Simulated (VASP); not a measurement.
# Which magnetic order does CaIrO3 take?, part 2 of 4

Is CaIrO3 a ferromagnet or an antiferromagnet at this level? The start is a cell from a database of measured crystal structures.

VASP 6.6.1, plane waves and PAW; the level of theory is named at each step.

Still holding for the runs below: The magnetic state follows from one typed start and may not be the lowest.

So far: The starting structure; Magnetic order, 10 atoms, start order ferro.

## 2. Magnetic order, 10 atoms, start order ferro (continued)

Level of this step: PBEsol, DFT+U (Ir d 2 eV), spin-polarised, from parallel moments; plane waves and PAW (Ca_sv, Ir, O) (VASP).

Valence density in the bc plane of the conventional cell at fractional x = 0.000, with atoms of Ca and Ir and O within 0.2 Å of it. It is the smooth field of the valence electrons, not physical close to the nuclei.

Values in e/Å³, 11 rows by 16 columns, each cell a mean:
```
1.6 0.9 0.2 0.1 0.4 4.4 5.1 0.7 0.2 0.7 0.9 0.3 0.1 0.1 0.6 1.7
1.0 1.3 0.4 0.1 0.2 1.0 1.2 0.2 0.1 0.1 0.2 1.1 1.5 0.3 0.2 0.5
2.7 6.0 1.4 0.1 0.1 0.1 0.1 0.0 0.0 0.1 0.5 4.1 5.2 1.1 0.1 0.2
1.3 2.2 0.6 0.1 0.1 0.5 0.6 0.1 0.1 0.1 0.2 1.9 2.5 0.5 0.1 0.4
1.3 0.7 0.2 0.1 0.4 3.8 4.5 0.6 0.2 0.4 0.5 0.2 0.1 0.1 0.5 1.4
2.2 1.1 0.2 0.1 0.3 2.4 2.8 0.5 0.4 2.9 4.5 0.7 0.1 0.1 0.8 2.0
1.2 0.6 0.1 0.3 0.3 0.3 0.2 0.1 0.3 2.4 3.8 0.6 0.1 0.1 0.5 0.9
0.4 0.1 0.4 2.9 3.6 0.7 0.1 0.1 0.1 0.2 0.3 0.1 0.1 0.5 3.0 2.7
0.4 0.1 0.5 3.7 4.6 0.9 0.1 0.0 0.1 0.1 0.2 0.1 0.1 0.6 4.3 3.6
0.8 0.4 0.2 0.6 0.7 0.2 0.1 0.1 0.2 1.6 2.4 0.5 0.1 0.2 0.6 0.9
2.1 1.1 0.2 0.1 0.2 1.4 1.7 0.4 0.4 3.5 5.5 0.8 0.1 0.1 0.7 1.8
```
Columns run along b (9.9 Å), rows up along c (7.3 Å), edges of the conventional cell, whose origin can differ from the input's. Atoms in or near the plane, at fractional coordinates: Ca at (0.75, 0.75), Ca at (0.25, 0.25), Ir at (0.00, 0.50), Ir at (0.00, 0.00), O at (0.08, 0.75), O at (0.92, 0.25), O at (0.37, 0.95), O at (0.63, 0.45), O at (0.63, 0.05), O at (0.37, 0.55).

The largest moment at the end is 0.63 μB, and the moments of the cell sum to 2.00 μB.

## 3. Magnetic order, 10 atoms, start order antiferro

This step: PBEsol, DFT+U (Ir d 2 eV), spin-polarised, from moments of both signs; plane waves and PAW (Ca_sv, Ir, O) (VASP 6.6.1).

INCAR

```
SYSTEM = CaIrO3
PREC = Normal
ENCUT = 480
EDIFF = 1E-06
NELM = 150
ISMEAR = -1
SIGMA = 0.02
LREAL = .FALSE.
ALGO = Normal
GGA = PS
NBANDS = 47
ISPIN = 2
MAGMOM = 0 0 1 -1 0 0 0 0 0 0
LDAU = .TRUE.
LDAUTYPE = 2
LDAUL = -1 2 -1
LDAUU = 0 2 0
LDAUJ = 0 0 0
LDAUPRINT = 1
LASPH = .TRUE.
LMAXMIX = 4
LORBIT = 11
LWAVE = .FALSE.
LCHARG = .TRUE.
KPAR = 4
AMIX = 0.2
BMIX = 1E-04
AMIX_MAG = 0.8
BMIX_MAG = 1E-04
```

POSCAR

```
CaIrO3
1.0
    1.5733000000     -4.9345000000      0.0000000000
    1.5733000000      4.9345000000      0.0000000000
    0.0000000000      0.0000000000      7.3019000000
Ca Ir O
2 2 6
Direct
    0.2498000000      0.7502000000      0.2500000000
    0.7502000000      0.2498000000      0.7500000000
    0.0000000000      0.0000000000      0.0000000000
    0.0000000000      0.0000000000      0.5000000000
    0.9244000000      0.0756000000      0.2500000000
    0.0756000000      0.9244000000      0.7500000000
    0.6276000000      0.3724000000      0.4495000000
    0.3724000000      0.6276000000      0.9495000000
    0.3724000000      0.6276000000      0.5505000000
    0.6276000000      0.3724000000      0.0505000000
```

KPOINTS

```
Automatic mesh
0
Gamma
8 8 4
0 0 0
```

PAW data sets: Ca_sv, Ir and O (PBE family, release 64).

Command:

```
$ mpirun -np 4 vasp_std
```

What it wrote:

```text
[banner, memory and clock lines left out]
running    4 mpi-ranks, on    1 nodes
 distrk:  each k-point on    1 cores,    4 groups
 distr:  one band on    1 cores,    1 groups

 POSCAR found type information on POSCAR CaIrO
 POSCAR found :  3 types and      10 ions
 [... a notice as in an earlier step ...]

 LDA part: xc-table for (Slater+PW92), standard interpolation
 POSCAR, INCAR and KPOINTS ok, starting setup
 FFT: planning ... GRIDC
 FFT: planning ... GRID_SOFT
 FFT: planning ... GRID
 WAVECAR not read
 entering main loop
       N       E                     dE             d eps       ncg     rms          rms(c)
DAV:   1     0.810800154196E+03    0.81080E+03   -0.35776E+04 11980   0.151E+03
DAV:   2     0.217404398370E+02   -0.78906E+03   -0.75413E+03 12258   0.458E+02
DAV:   3    -0.767179054638E+02   -0.98458E+02   -0.96581E+02 17514   0.154E+02
DAV:   4    -0.806513349517E+02   -0.39334E+01   -0.39048E+01 17968   0.306E+01
DAV:   5    -0.808483640807E+02   -0.19703E+00   -0.19685E+00 19988   0.539E+00    0.542E+01
DAV:   6    -0.693340165674E+02    0.11514E+02   -0.27674E+01 17952   0.324E+01    0.298E+01
DAV:   7    -0.691710755730E+02    0.16294E+00   -0.62143E+00 17565   0.149E+01    0.218E+01
DAV:   8    -0.690950757981E+02    0.76000E-01   -0.88099E-01 16338   0.756E+00    0.102E+01
DAV:   9    -0.691286605597E+02   -0.33585E-01   -0.16396E-01 17824   0.382E+00    0.488E+00
DAV:  10    -0.691246891913E+02    0.39714E-02   -0.75268E-02 16983   0.235E+00    0.841E-01
DAV:  11    -0.691255941246E+02   -0.90493E-03   -0.96579E-03 14696   0.572E-01    0.535E-01
DAV:  12    -0.691266543785E+02   -0.10603E-02   -0.25928E-03 15782   0.326E-01    0.397E-01
DAV:  13    -0.691266177245E+02    0.36654E-04   -0.11597E-03 16592   0.240E-01    0.223E-01
DAV:  14    -0.691266275837E+02   -0.98592E-05   -0.32497E-04 14250   0.948E-02    0.102E-01
DAV:  15    -0.691266280453E+02   -0.46156E-06   -0.11285E-04 16097   0.680E-02    0.300E-02
DAV:  16    -0.691266287787E+02   -0.73347E-06   -0.41073E-05 15737   0.397E-02    0.253E-02
DAV:  17    -0.691266266466E+02    0.21322E-05   -0.96475E-06 14185   0.220E-02    0.182E-02
DAV:  18    -0.691266263270E+02    0.31951E-06   -0.17607E-06  9212   0.994E-03
   1 F= -.69126626E+02 E0= -.69125463E+02  d E =-.232710E-02  mag=    -0.0000
```

Wall time 80 s (4 MPI ranks of Intel Xeon 6975P-C (Granite Rapids), shared host); peak memory 2 GiB; 5.2 min of CPU time.

OUTCAR, selected parts (step 3):

```text
 Found     63 irreducible k-points:

   NELECT =      74.0000    total number of electrons

atom =   3  type =  2  l = 2

 onsite density matrix

spin component  1

  0.5136  0.0000  0.0000  0.1228  0.0000
  0.0000  0.8273 -0.1754  0.0000  0.0199
  0.0000 -0.1754  0.6400  0.0000  0.0482
  0.1228  0.0000  0.0000  0.8779  0.0000
  0.0000  0.0199  0.0482  0.0000  0.9244

spin component  2

  0.4588  0.0000  0.0000 -0.0063  0.0000
  0.0000  0.7907 -0.1575  0.0000  0.0311
  0.0000 -0.1575  0.6097  0.0000  0.0374
 -0.0063  0.0000  0.0000  0.4636  0.0000
  0.0000  0.0311  0.0374  0.0000  0.9165

 occupancies and eigenvectors

  o =  0.4545  v =  0.0000  0.0000  0.0000  0.0000  0.0000 -0.8236  0.0000  0.0000 -0.5671  0.0000      0.0000  0.0000  0.0000  0.0000  0.0000  0.0000  0.0000  0.0000  0.0000  0.0000
  o =  0.4679  v =  0.0000  0.0000  0.0000  0.0000  0.0000 -0.5671  0.0000  0.0000  0.8236  0.0000      0.0000  0.0000  0.0000  0.0000  0.0000  0.0000  0.0000  0.0000  0.0000  0.0000
  o =  0.4761  v = -0.9564  0.0000  0.0000  0.2922  0.0000  0.0000  0.0000  0.0000  0.0000  0.0000      0.0000  0.0000  0.0000  0.0000  0.0000  0.0000  0.0000  0.0000  0.0000  0.0000
  o =  0.5129  v =  0.0000  0.0000  0.0000  0.0000  0.0000  0.0000  0.4996  0.8582  0.0000 -0.1179      0.0000  0.0000  0.0000  0.0000  0.0000  0.0000  0.0000  0.0000  0.0000  0.0000
  o =  0.5281  v =  0.0000  0.5079  0.8517  0.0000 -0.1291  0.0000  0.0000  0.0000  0.0000  0.0000      0.0000  0.0000  0.0000  0.0000  0.0000  0.0000  0.0000  0.0000  0.0000  0.0000
  o =  0.8803  v =  0.0000  0.0000  0.0000  0.0000  0.0000  0.0000  0.8372 -0.5133  0.0000 -0.1887      0.0000  0.0000  0.0000  0.0000  0.0000  0.0000  0.0000  0.0000  0.0000  0.0000
  o =  0.9154  v = -0.2922  0.0000  0.0000 -0.9564  0.0000  0.0000  0.0000  0.0000  0.0000  0.0000      0.0000  0.0000  0.0000  0.0000  0.0000  0.0000  0.0000  0.0000  0.0000  0.0000
  o =  0.9238  v =  0.0000  0.0000  0.0000  0.0000  0.0000  0.0000  0.2225  0.0044  0.0000  0.9749      0.0000  0.0000  0.0000  0.0000  0.0000  0.0000  0.0000  0.0000  0.0000  0.0000
  o =  0.9241  v =  0.0000 -0.6288  0.2641  0.0000 -0.7313  0.0000  0.0000  0.0000  0.0000  0.0000      0.0000  0.0000  0.0000  0.0000  0.0000  0.0000  0.0000  0.0000  0.0000  0.0000
  o =  0.9396  v =  0.0000 -0.5887  0.4526  0.0000  0.6697  0.0000  0.0000  0.0000  0.0000  0.0000      0.0000  0.0000  0.0000  0.0000  0.0000  0.0000  0.0000  0.0000  0.0000  0.0000

atom =   4  type =  2  l = 2

 onsite density matrix

spin component  1

  0.4588  0.0000  0.0000  0.0063  0.0000
  0.0000  0.7907  0.1575  0.0000 -0.0311
  0.0000  0.1575  0.6097  0.0000  0.0374
  0.0063  0.0000  0.0000  0.4636  0.0000
  0.0000 -0.0311  0.0374  0.0000  0.9165

spin component  2

  0.5136  0.0000  0.0000 -0.1228  0.0000
  0.0000  0.8273  0.1754  0.0000 -0.0199
  0.0000  0.1754  0.6400  0.0000  0.0482
 -0.1228  0.0000  0.0000  0.8779  0.0000
  0.0000 -0.0199  0.0482  0.0000  0.9244

 occupancies and eigenvectors

  o =  0.4545  v = -0.8236  0.0000  0.0000  0.5671  0.0000  0.0000  0.0000  0.0000  0.0000  0.0000      0.0000  0.0000  0.0000  0.0000  0.0000  0.0000  0.0000  0.0000  0.0000  0.0000
  o =  0.4679  v = -0.5671  0.0000  0.0000 -0.8236  0.0000  0.0000  0.0000  0.0000  0.0000  0.0000      0.0000  0.0000  0.0000  0.0000  0.0000  0.0000  0.0000  0.0000  0.0000  0.0000
  o =  0.4761  v =  0.0000  0.0000  0.0000  0.0000  0.0000 -0.9564  0.0000  0.0000 -0.2922  0.0000      0.0000  0.0000  0.0000  0.0000  0.0000  0.0000  0.0000  0.0000  0.0000  0.0000
  o =  0.5129  v =  0.0000 -0.4996  0.8582  0.0000 -0.1179  0.0000  0.0000  0.0000  0.0000  0.0000      0.0000  0.0000  0.0000  0.0000  0.0000  0.0000  0.0000  0.0000  0.0000  0.0000
  o =  0.5281  v =  0.0000  0.0000  0.0000  0.0000  0.0000  0.0000 -0.5079  0.8517  0.0000 -0.1291      0.0000  0.0000  0.0000  0.0000  0.0000  0.0000  0.0000  0.0000  0.0000  0.0000
  o =  0.8803  v =  0.0000 -0.8372 -0.5133  0.0000 -0.1887  0.0000  0.0000  0.0000  0.0000  0.0000      0.0000  0.0000  0.0000  0.0000  0.0000  0.0000  0.0000  0.0000  0.0000  0.0000
  o =  0.9154  v =  0.0000  0.0000  0.0000  0.0000  0.0000 -0.2922  0.0000  0.0000  0.9564  0.0000      0.0000  0.0000  0.0000  0.0000  0.0000  0.0000  0.0000  0.0000  0.0000  0.0000
  o =  0.9238  v =  0.0000 -0.2225  0.0044  0.0000  0.9749  0.0000  0.0000  0.0000  0.0000  0.0000      0.0000  0.0000  0.0000  0.0000  0.0000  0.0000  0.0000  0.0000  0.0000  0.0000
  o =  0.9241  v =  0.0000  0.0000  0.0000  0.0000  0.0000  0.0000  0.6288  0.2641  0.0000 -0.7313      0.0000  0.0000  0.0000  0.0000  0.0000  0.0000  0.0000  0.0000  0.0000  0.0000
  o =  0.9396  v =  0.0000  0.0000  0.0000  0.0000  0.0000  0.0000  0.5887  0.4526  0.0000  0.6697      0.0000  0.0000  0.0000  0.0000  0.0000  0.0000  0.0000  0.0000  0.0000  0.0000

 E-fermi :   5.2076

 spin component 1
 k-point     1 :       0.0000    0.0000    0.0000
  band No.  band energies     occupation
    ...
     33       3.2541      1.00000
     34       3.3687      1.00000
     35       3.5833      1.00000
     36       4.7771      1.00000
     37       5.0681      0.99907
     38       5.5908      0.00000
     39       7.9017      0.00000
     40       8.3313      0.00000
     41       8.7068      0.00000
     42       8.9366      0.00000
    ...

 k-point     2 :       0.1250    0.0000    0.0000
  band No.  band energies     occupation
    ...
     33       3.8922      1.00000
     34       3.9265      1.00000
     35       4.1153      1.00000
     36       4.6295      1.00000
     37       4.9028      1.00000
     38       5.5880      0.00000
     39       7.8821      0.00000
     40       8.1460      0.00000
     41       8.4409      0.00000
     42       9.0288      0.00000
    ...

 k-point     3 :       0.2500    0.0000    0.0000
  band No.  band energies     occupation
    ...
     33       4.1138      1.00000
     34       4.1938      1.00000
     35       4.3994      1.00000
     36       4.4370      1.00000
     37       4.5260      1.00000
     38       5.6572      0.00000
     39       7.8569      0.00000
     40       7.9468      0.00000
     41       8.1439      0.00000
     42       9.3115      0.00000
    ...

 k-point     4 :       0.3750    0.0000    0.0000
  band No.  band energies     occupation
    ...
     33       3.5044      1.00000
     34       3.8410      1.00000
     35       3.9179      1.00000
     36       4.0634      1.00000
     37       4.7968      1.00000
     38       5.8377      0.00000
     39       7.7893      0.00000
     40       7.9125      0.00000
     41       8.0824      0.00000
     42       9.7145      0.00000
    ...

  Total       -0.5695442     -2.6156982     -2.9019548      0.0000000      0.0000000      0.0000000
  in kB       -8.0485462    -36.9638874    -41.0091397      0.0000000      0.0000000      0.0000000
  external PRESSURE =     -28.6738578 kB  Pullay stress =       0.0000000 kB

 POSITION                                       TOTAL-FORCE (eV/Angst)
 -----------------------------------------------------------------------------------
      1.57330      2.46922      1.82547         0.000000      0.149517      0.000000
      1.57330     -2.46922      5.47642         0.000000     -0.149517      0.000000
      0.00000      0.00000      0.00000         0.000000     -0.000000      0.000000
      0.00000      0.00000      3.65095         0.000000     -0.000000      0.000000
      1.57330     -4.18840      1.82547         0.000000      0.038568      0.000000
      1.57330      4.18840      5.47642         0.000000     -0.038568      0.000000
      1.57330     -1.25928      3.28220         0.000000      0.159060      0.113517
      1.57330      1.25928      6.93315         0.000000     -0.159060      0.113517
      1.57330      1.25928      4.01970         0.000000     -0.159060     -0.113517
      1.57330     -1.25928      0.36875         0.000000      0.159060     -0.113517
 -----------------------------------------------------------------------------------
    total drift:                                0.000000     -0.000000      0.000000

  FREE ENERGIE OF THE ION-ELECTRON SYSTEM (eV)
  ---------------------------------------------------
  free  energy   TOTEN  =       -69.1266263270 eV

  energy  without entropy=      -69.1242992232  energy(sigma->0) =      -69.12546278

 total charge
# of ion       s       p       d       tot
------------------------------------------
    1        2.031   5.868   0.286   8.185
    2        2.031   5.868   0.286   8.185
    3        0.620   0.800   6.958   8.377
    4        0.620   0.800   6.958   8.377
    5        1.558   3.452   0.000   5.010
    6        1.558   3.452   0.000   5.010
    7        1.557   3.419   0.000   4.975
    8        1.557   3.419   0.000   4.975
    9        1.557   3.419   0.000   4.975
   10        1.557   3.419   0.000   4.975
--------------------------------------------------
tot         14.643  33.913  14.489  63.045

 magnetization (x)
# of ion       s       p       d       tot
------------------------------------------
    1        0.000   0.000   0.000   0.000
    2        0.000   0.000   0.000   0.000
    3        0.003   0.003   0.542   0.549
    4       -0.003  -0.003  -0.542  -0.549
    5        0.000   0.000   0.000   0.000
    6        0.000   0.000   0.000   0.000
    7       -0.001  -0.058   0.000  -0.059
    8        0.001   0.058   0.000   0.059
    9       -0.001  -0.058   0.000  -0.059
   10        0.001   0.058   0.000   0.059
--------------------------------------------------
tot          0.000   0.000   0.000   0.000

[... 9 parts as in an earlier step ...]

[... 4 further parts left out ...]
```

This step gave:

```yaml
free_energy_toten: -69.1266 eV
energy_at_zero_smearing: -69.1255 eV
fermi_energy: 5.208 eV
```

Spin moment in the PAW sphere by atom:

| atom | spin moment in the PAW sphere (μB) |
| --- | --- |
| Ca1 | 0.000 |
| Ca2 | 0.000 |
| Ir3 | 0.549 |
| Ir4 | -0.549 |
| O5 | 0.000 |
| O6 | 0.000 |
| O7 | -0.059 |
| O8 | 0.059 |
| O9 | -0.059 |
| O10 | 0.059 |

Force by atom:

| atom | x (eV/Å) | y (eV/Å) | z (eV/Å) | size |
| --- | --- | --- | --- | --- |
| Ca1 | 0.000 | 0.150 | 0.000 | 0.150 |
| Ca2 | 0.000 | -0.150 | 0.000 | 0.150 |
| Ir3 | 0.000 | 0.000 | 0.000 | 0.000 |
| Ir4 | 0.000 | 0.000 | 0.000 | 0.000 |
| O5 | 0.000 | 0.039 | 0.000 | 0.039 |
| O6 | 0.000 | -0.039 | 0.000 | 0.039 |
| O7 | 0.000 | 0.159 | 0.114 | 0.195 |
| O8 | 0.000 | -0.159 | 0.114 | 0.195 |
| O9 | 0.000 | -0.159 | -0.114 | 0.195 |
| O10 | 0.000 | 0.159 | -0.114 | 0.195 |

Spin density in the bc plane of the conventional cell at fractional x = 0.000, with atoms of Ca and Ir and O within 0.2 Å of it.

Ten even steps from '0' (-0.23 e/Å³) to '9' (0.23 e/Å³), each cell a mean:
```
0244444443244444433444444441
3444444444224444444444444443
4444444444334444444444444444
4544444444444444444444444444
4544444444444444444444444444
4445444444544444444444444444
4444444445554444444444444444
5544444445765444445444444455
8654444445764444455544444457
9754444456854444567554444458
9644444455654444467544444568
6544444455544444586444444556
5544444444444444565544444445
4444444444444444555444444444
4444444444444444444444444444
4444444444444444444444444455
4444444444444444444444444444
4444444444444444323444444444
1344444444444444423444444442
0344444443244444421444444430
```
Columns run along b (9.9 Å), rows up along c (7.3 Å), edges of the conventional cell, whose origin can differ from the input's. Atoms in or near the plane, at fractional coordinates: Ca at (0.75, 0.75), Ca at (0.25, 0.25), Ir at (0.00, 0.50), Ir at (0.00, 0.00), O at (0.08, 0.75), O at (0.92, 0.25), O at (0.37, 0.95), O at (0.63, 0.45), O at (0.63, 0.05), O at (0.37, 0.55).

Valence density in the bc plane of the conventional cell at fractional x = 0.000, with atoms of Ca and Ir and O within 0.2 Å of it. It is the smooth field of the valence electrons, not physical close to the nuclei.

Ten even steps from '_' (0.0 e/Å³) to '@' (7.2 e/Å³), each cell a mean:
```
::::..__________..++@@##::______..::..____________..::::
....____________..==%%++..__________________________..::
__....____________..::..________________....____________
..--==::______________________________..==++--__________
::##@@++..____________________________--##%%++..________
..++##==..____________________________::**##==..________
..::::..____________..________________..::--..__________
....______________::==--..____________________________..
::....__________..++@@##::__________________________..::
--::..__________..==%%++..______::==--..__________..::--
--::..____________..::..______..==@@%%::__________..::::
....____________________________--##**::____________....
____________....________________..::::______________....
__________..==++--______________________________..--==::
__________--##%%++..____________________________--%%@@==
__________::**##==..____________________________::**##--
__________..::--..________________________________::::..
....____________________________::====..____________....
::::..________________________..==@@%%::____________....
--::..____________::==--..______--##**::__________..::--
```
Columns run along b (9.9 Å), rows up along c (7.3 Å), edges of the conventional cell, whose origin can differ from the input's. Atoms in or near the plane, at fractional coordinates: Ca at (0.75, 0.75), Ca at (0.25, 0.25), Ir at (0.00, 0.50), Ir at (0.00, 0.00), O at (0.08, 0.75), O at (0.92, 0.25), O at (0.37, 0.95), O at (0.63, 0.45), O at (0.63, 0.05), O at (0.37, 0.55).

The largest moment at the end is 0.55 μB, and the moments of the cell sum to 0.00 μB.

(Part 2 of 4 ends here.)

[Lines on the potential files, build, host, timing and source positions are cut from VASP's logs without a mark.]

[Logs are printed without paths, hosts, clocks, repeated set-up lines and the standing remarks that a program may print on its own settings, such as how far it seeks lower states.]

[Hosts, paths, dates, database ids (printed as entryN), source tags and the programs' standing remarks are cut or masked in the printed files.]

[Runs that stopped without an error message from VASP are left out.]

[In band tables of VASP the shares of atoms and orbitals are scaled to a sum of 1 inside the atoms' spheres.]
